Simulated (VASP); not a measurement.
# AgCl (Fm-3m) in VASP: single point with PBE

Aim: the single point of AgCl with PBE.

Program: VASP 6.6.1. These are calculated values, not measurements. Logs are shortened: lines on timing, memory, paths and dates and some standing lists are left out, and cuts for length are marked.

**1. The cell of the first run**

Symmetry: Fm-3m, No. 225, cubic system. The conventional cell has a = 5.524 Å, b = 5.524 Å, c = 5.524 Å, α = 90.00°, β = 90.00°, γ = 90.00°. Within 3.6 Å of Ag (site symmetry m-3m) lie 6 Cl at 2.76 Å. Within 3.6 Å of Cl (site symmetry m-3m) lie 6 Ag at 2.76 Å.

**2. Single point, PBE**

The input, INCAR:

```
SYSTEM = AgCl
PREC = Accurate ; ENCUT = 520
EDIFF = 1E-6 ; ISMEAR = 0
SIGMA = 0.01 ; LREAL = .False.
LASPH = .True. ; NELM = 100
ALGO = Normal ; ISIF = 2
LWAVE = .False. ; LCHARG = .False.
GGA = PE ; NBANDS = 16
```

The input, KPOINTS:

```
regular mesh
0
Gamma
  7 7 7
  0 0 0
```

The input, POSCAR:

```
AgCl
1.0
    0.0000000000      2.7620809691      2.7620809691
    2.7620809691      0.0000000000      2.7620809691
    2.7620809691      2.7620809691      0.0000000000
Ag Cl
1 1
Direct
    0.0000000000      0.0000000000      0.0000000000
    0.5000000000      0.5000000000      0.5000000000
```

Potentials or basis: VASP PAW PBE potentials, release 64 (Ag, Cl).

Run with:

```sh
> cat potpaw_PBE.64/Ag/POTCAR potpaw_PBE.64/Cl/POTCAR > POTCAR
> mpirun -np 1 vasp_std > vasp.out
```

OUTCAR:

```text
SYSTEM = AgCl
   PREC = Accurate
   ENCUT = 520
   EDIFF = 1E-6
   ISMEAR = 0
   LREAL = .False.
   LASPH = .True.
   NELM = 100
   ISIF = 2
   GGA = PE

 ion  position               nearest neighbor table
   1  0.000  0.000  0.000-   2 2.76   2 2.76   2 2.76   2 2.76   2 2.76   2 2.76
   2  0.500  0.500  0.500-   1 2.76   1 2.76   1 2.76   1 2.76   1 2.76   1 2.76

  LATTYP: Found a face centered cubic cell.
 ALAT       =     5.5241619382

  Lattice vectors:

 A1 = (   0.0000000000,   2.7620809691,   2.7620809691)
 A2 = (   2.7620809691,   0.0000000000,   2.7620809691)
 A3 = (   2.7620809691,   2.7620809691,   0.0000000000)

Analysis of symmetry for initial positions (statically):
=====================================================================
 Subroutine PRICEL returns:
 Original cell was already a primitive cell.

 Routine SETGRP: Setting up the symmetry group for a
 face centered cubic supercell.

 Subroutine GETGRP returns: Found 48 space group operations
 (whereof 48 operations were pure point group operations)
 out of a pool of 48 trial point group operations.

The static configuration has the point symmetry O_h .

Analysis of symmetry for dynamics (positions and initial velocities):
=====================================================================
 Subroutine PRICEL returns:
 Original cell was already a primitive cell.

 Routine SETGRP: Setting up the symmetry group for a
 face centered cubic supercell.

 Subroutine GETGRP returns: Found 48 space group operations
 (whereof 48 operations were pure point group operations)
 out of a pool of 48 trial point group operations.

The dynamic configuration has the point symmetry O_h .

 Subroutine INISYM returns: Found 48 space group operations
 (whereof 48 operations are pure point group operations),
 and found     1 'primitive' translations

----------------------------------------------------------------------------------------

                                     Primitive cell

  volume of cell :      42.1443

  direct lattice vectors                    reciprocal lattice vectors
     0.000000000  2.762080969  2.762080969    -0.181022934  0.181022934  0.181022934
     2.762080969  0.000000000  2.762080969     0.181022934 -0.181022934  0.181022934
     2.762080969  2.762080969  0.000000000     0.181022934  0.181022934 -0.181022934

  length of vectors
     3.906172367  3.906172367  3.906172367     0.313540918  0.313540918  0.313540918

  position of ions in fractional coordinates (direct lattice)
     0.000000000  0.000000000  0.000000000
     0.500000000  0.500000000  0.500000000

  ion indices of the primitive-cell ions
   primitive index   ion index
                 1           1
                 2           2

----------------------------------------------------------------------------------------

 KPOINTS: regular mesh

Automatic generation of k-mesh.
 Grid dimensions read from file:
 generate k-points for:    7    7    7

 Generating k-lattice:

  Cartesian coordinates                     Fractional coordinates (reciprocal lattice)
    -0.025860419  0.025860419  0.025860419     0.142857143  0.000000000  0.000000000
     0.025860419 -0.025860419  0.025860419     0.000000000  0.142857143  0.000000000
     0.025860419  0.025860419 -0.025860419     0.000000000  0.000000000  0.142857143

  Length of vectors
     0.044791560  0.044791560  0.044791560

  Shift w.r.t. Gamma in fractional coordinates (k-lattice)
     0.000000000  0.000000000  0.000000000

 Subroutine IBZKPT returns following result:
 ===========================================

 Found     20 irreducible k-points:

 Following reciprocal coordinates:
            Coordinates               Weight
  0.000000  0.000000  0.000000      1.000000
  0.142857  0.000000  0.000000      8.000000
  0.285714  0.000000  0.000000      8.000000
  0.428571  0.000000  0.000000      8.000000
  0.142857  0.142857  0.000000      6.000000
  0.285714  0.142857  0.000000     24.000000
[... 12 lines left out ...]
 -0.428571  0.428571  0.142857     24.000000
 -0.285714  0.428571  0.142857     24.000000
   k-points           NKPTS =     20   k-points in BZ     NKDIM =     20   number of bands    NBANDS=     16
   number of dos      NEDOS =    301   number of ions     NIONS =      2
   total plane-waves  NPLWV =  27000
   dimension x,y,z NGX =    30 NGY =   30 NGZ =   30
   dimension x,y,z NGXF=    60 NGYF=   60 NGZF=   60
   ions per type =               1   1
   NGX,Y,Z   is equivalent  to a cutoff of  12.77, 12.77, 12.77 a.u.
   NGXF,Y,Z  is equivalent  to a cutoff of  25.54, 25.54, 25.54 a.u.
 SYSTEM =  AgCl
   PREC   = accura    normal or accurate (medium, high low for compatibility)
   ISTART =      0    job   : 0-new  1-cont  2-samecut
   ICHARG =      2    charge: 1-file 2-atom 10-const
   ISPIN  =      1    spin polarized calculation?
   LNONCOLLINEAR =      F non collinear calculations
   LSORBIT =      F    spin-orbit coupling
   LASPH  =      T    aspherical Exc in radial PAW
   ENCUT  =  520.0 eV  38.22 Ry    6.18 a.u.   7.26  7.26  7.26*2*pi/ulx,y,z
   NELM   =    100;   NELMIN=  2; NELMDL= -5     # of ELM steps
   EDIFF  = 0.1E-05   stopping-criterion for ELM
   LREAL  =      F    real-space projection
   EDIFFG = 0.1E-04   stopping-criterion for IOM
   NSW    =      0    number of steps for IOM
   IBRION =     -1    ionic relax: 0-MD 1-quasi-New 2-CG
   NFREE  =      0    steps in history (QN), initial steepest desc. (CG)
   ISIF   =      2    stress and relaxation
   ISYM   =      2    0-nonsym 1-usesym 2-fastsym
   POTIM  = 0.5000    time-step for ionic-motion
   TEBEG  =    0.0;   TEEND  =   0.0 temperature during run
   PSTRESS=    0.0 pullay stress
   NELECT =      18.0000    total number of electrons
   NUPDOWN=      -1.0000    fix difference up-down
   EMIN   =  10.00;   EMAX   =-10.00  energy-range for DOS
   EFERMI =   0.00;   METHOD = LEGACY
   ISMEAR =     0;   SIGMA  =   0.01  broadening in eV -4-tet -1-fermi 0-gaus
   EFERMI_NEDOS =   21; number of points for ismear=-14 and -15
   IALGO  =     38    algorithm
   IMIX   =      4    mixing-type and parameters
     AMIX     =   0.40;   BMIX     =  1.00
     AMIX_MAG =   1.60;   BMIX_MAG =  1.00
  volume/ion in A,a.u.               =      21.07       142.20
  Fermi-wavevector in a.u.,A,eV,Ry     =   1.232876  2.329797 20.680614  1.519982
  Thomas-Fermi vector in A             =   2.367628
   LORBIT       =      0    0 simple, 1 ext, 2 COOP (PROOUT), +10 PAW based schemes
   GGA     = PE    functional components
   LHFCALC =     F    Hartree Fock is set to
   AEXX    =    0.0000 exact exchange contribution
   IVDW    =     0    specifies the selected vdW correction
   LEPSILON=     F    determine dielectric tensor
   LRPA    =     F    only Hartree local field effects (RPA)
 non-spin polarized calculation
 Gauss-broadening in eV      SIGMA  =   0.01
  energy-cutoff  :      520.00
  volume of cell :       42.14
 maximum number of plane-waves:      1154
 NGX is ok and might be reduce to    30
   NGX = 15   NGY = 15   NGZ = 15

 number of electron      18.0000006 magnetization

 Free energy of the ion-electron system (eV)
  ---------------------------------------------------
  ext. energy  EPLUGINS =         0.00000000
  ---------------------------------------------------
  free energy    TOTEN  =        -5.38840743 eV

  energy without entropy =       -5.38840743  energy(sigma->0) =       -5.38840743

 E-fermi :   3.9962     XC(G=0): -10.0284

 val. band max:        3.8938329926   @ k =   0.4286   0.0000   0.0000
 cond. band min:       4.8768551760   @ k =   0.0000   0.0000   0.0000
 fundamental gap:      0.9830221834
 Fermi energy:         3.9961574414

 k-point     1 :       0.0000    0.0000    0.0000
  band No.  band energies     occupation
      1     -11.2588      2.00000
      2       1.4825      2.00000
      3       1.4825      2.00000
      4       1.4825      2.00000
      5       1.5242      2.00000
      6       1.5242      2.00000
[... 8 lines left out ...]
     15      17.3592      0.00000
     16      17.3592      0.00000

 k-point     2 :       0.1429    0.0000    0.0000
  band No.  band energies     occupation
      1     -11.1790      2.00000
      2       0.6076      2.00000
      3       0.7233      2.00000
      4       0.7233      2.00000
      5       1.5536      2.00000
      6       1.5536      2.00000
[... 8 lines left out ...]
     15      15.9801      0.00000
     16      16.7222      0.00000

 k-point     3 :       0.2857    0.0000    0.0000
  band No.  band energies     occupation
      1     -10.9899      2.00000
      2      -0.5542      2.00000
      3       0.1048      2.00000
      4       0.1048      2.00000
      5       1.7098      2.00000
      6       1.7098      2.00000
[... 8 lines left out ...]
     15      16.4734      0.00000
     16      16.6507      0.00000

 k-point     4 :       0.4286    0.0000    0.0000
  band No.  band energies     occupation
      1     -10.8274      2.00000
      2      -1.2723      2.00000
      3      -0.2224      2.00000
      4      -0.2224      2.00000
      5       1.8408      2.00000
      6       1.8408      2.00000
[... 8 lines left out ...]
     15      17.4705      0.00000
     16      17.4705      0.00000
[... 248 lines left out ...]
 k-point    18 :      -0.4286    0.2857    0.1429
  band No.  band energies     occupation
      1     -10.7866      2.00000
      2      -0.8383      2.00000
      3      -0.1805      2.00000
      4      -0.0121      2.00000
      5       1.7508      2.00000
      6       1.8741      2.00000
[... 8 lines left out ...]
     15      17.8467      0.00000
     16      19.2682      0.00000

 k-point    19 :      -0.4286    0.4286    0.1429
  band No.  band energies     occupation
      1     -10.7787      2.00000
      2      -0.4917      2.00000
      3       0.0351      2.00000
      4       0.2932      2.00000
      5       1.6531      2.00000
      6       1.9098      2.00000
[... 8 lines left out ...]
     15      18.4780      0.00000
     16      19.4997      0.00000

 k-point    20 :      -0.2857    0.4286    0.1429
  band No.  band energies     occupation
      1     -10.7558      2.00000
      2      -0.4304      2.00000
      3      -0.1769      2.00000
      4      -0.0285      2.00000
      5       1.7744      2.00000
      6       1.9118      2.00000
[... 8 lines left out ...]
     15      17.4596      0.00000
     16      19.6001      0.00000

------------------------ aborting loop because EDIFF is reached ----------------------------------------

  FORCE on cell =-STRESS in cart. coord.  units (eV):
  Direction    XX          YY          ZZ          XY          YZ          ZX
  --------------------------------------------------------------------------------------
  -------------------------------------------------------------------------------------
  Total        0.5491060      0.5491060      0.5491060      0.0000000      0.0000000      0.0000000
  in kB       20.8750512     20.8750512     20.8750512      0.0000000      0.0000000      0.0000000
  external PRESSURE =      20.8750512 kB  Pullay stress =       0.0000000 kB

 VOLUME and BASIS-vectors are now :
 -----------------------------------------------------------------------------
  energy-cutoff  :      520.00
  volume of cell :       42.14
      direct lattice vectors                 reciprocal lattice vectors
     0.000000000  2.762080969  2.762080969    -0.181022934  0.181022934  0.181022934
     2.762080969  0.000000000  2.762080969     0.181022934 -0.181022934  0.181022934
     2.762080969  2.762080969  0.000000000     0.181022934  0.181022934 -0.181022934

 POSITION                                       TOTAL-FORCE (eV/Angst)
 -----------------------------------------------------------------------------------
      0.00000      0.00000      0.00000         0.000000     -0.000000     -0.000000
      2.76208      2.76208      2.76208        -0.000000      0.000000      0.000000
 -----------------------------------------------------------------------------------
    total drift:                               -0.000000      0.000000      0.000000

  FREE ENERGIE OF THE ION-ELECTRON SYSTEM (eV)
  ---------------------------------------------------
  free  energy   TOTEN  =        -5.3884074325 eV

  energy  without entropy=       -5.3884074325  energy(sigma->0) =       -5.38840743
```

It took 9.1 s on 1 thread of Intel Xeon 6975P-C (Granite Rapids), shared host; peak memory 0.17 GiB.

What came out:

| Item | Value |
| --- | --- |
| Free energy | -5.3884 eV |
| Pressure | 2.1 GPa |
| Band gap on the k mesh | 0.98 eV (least direct gap 3.28 eV) |

A k mesh can miss the band edges.
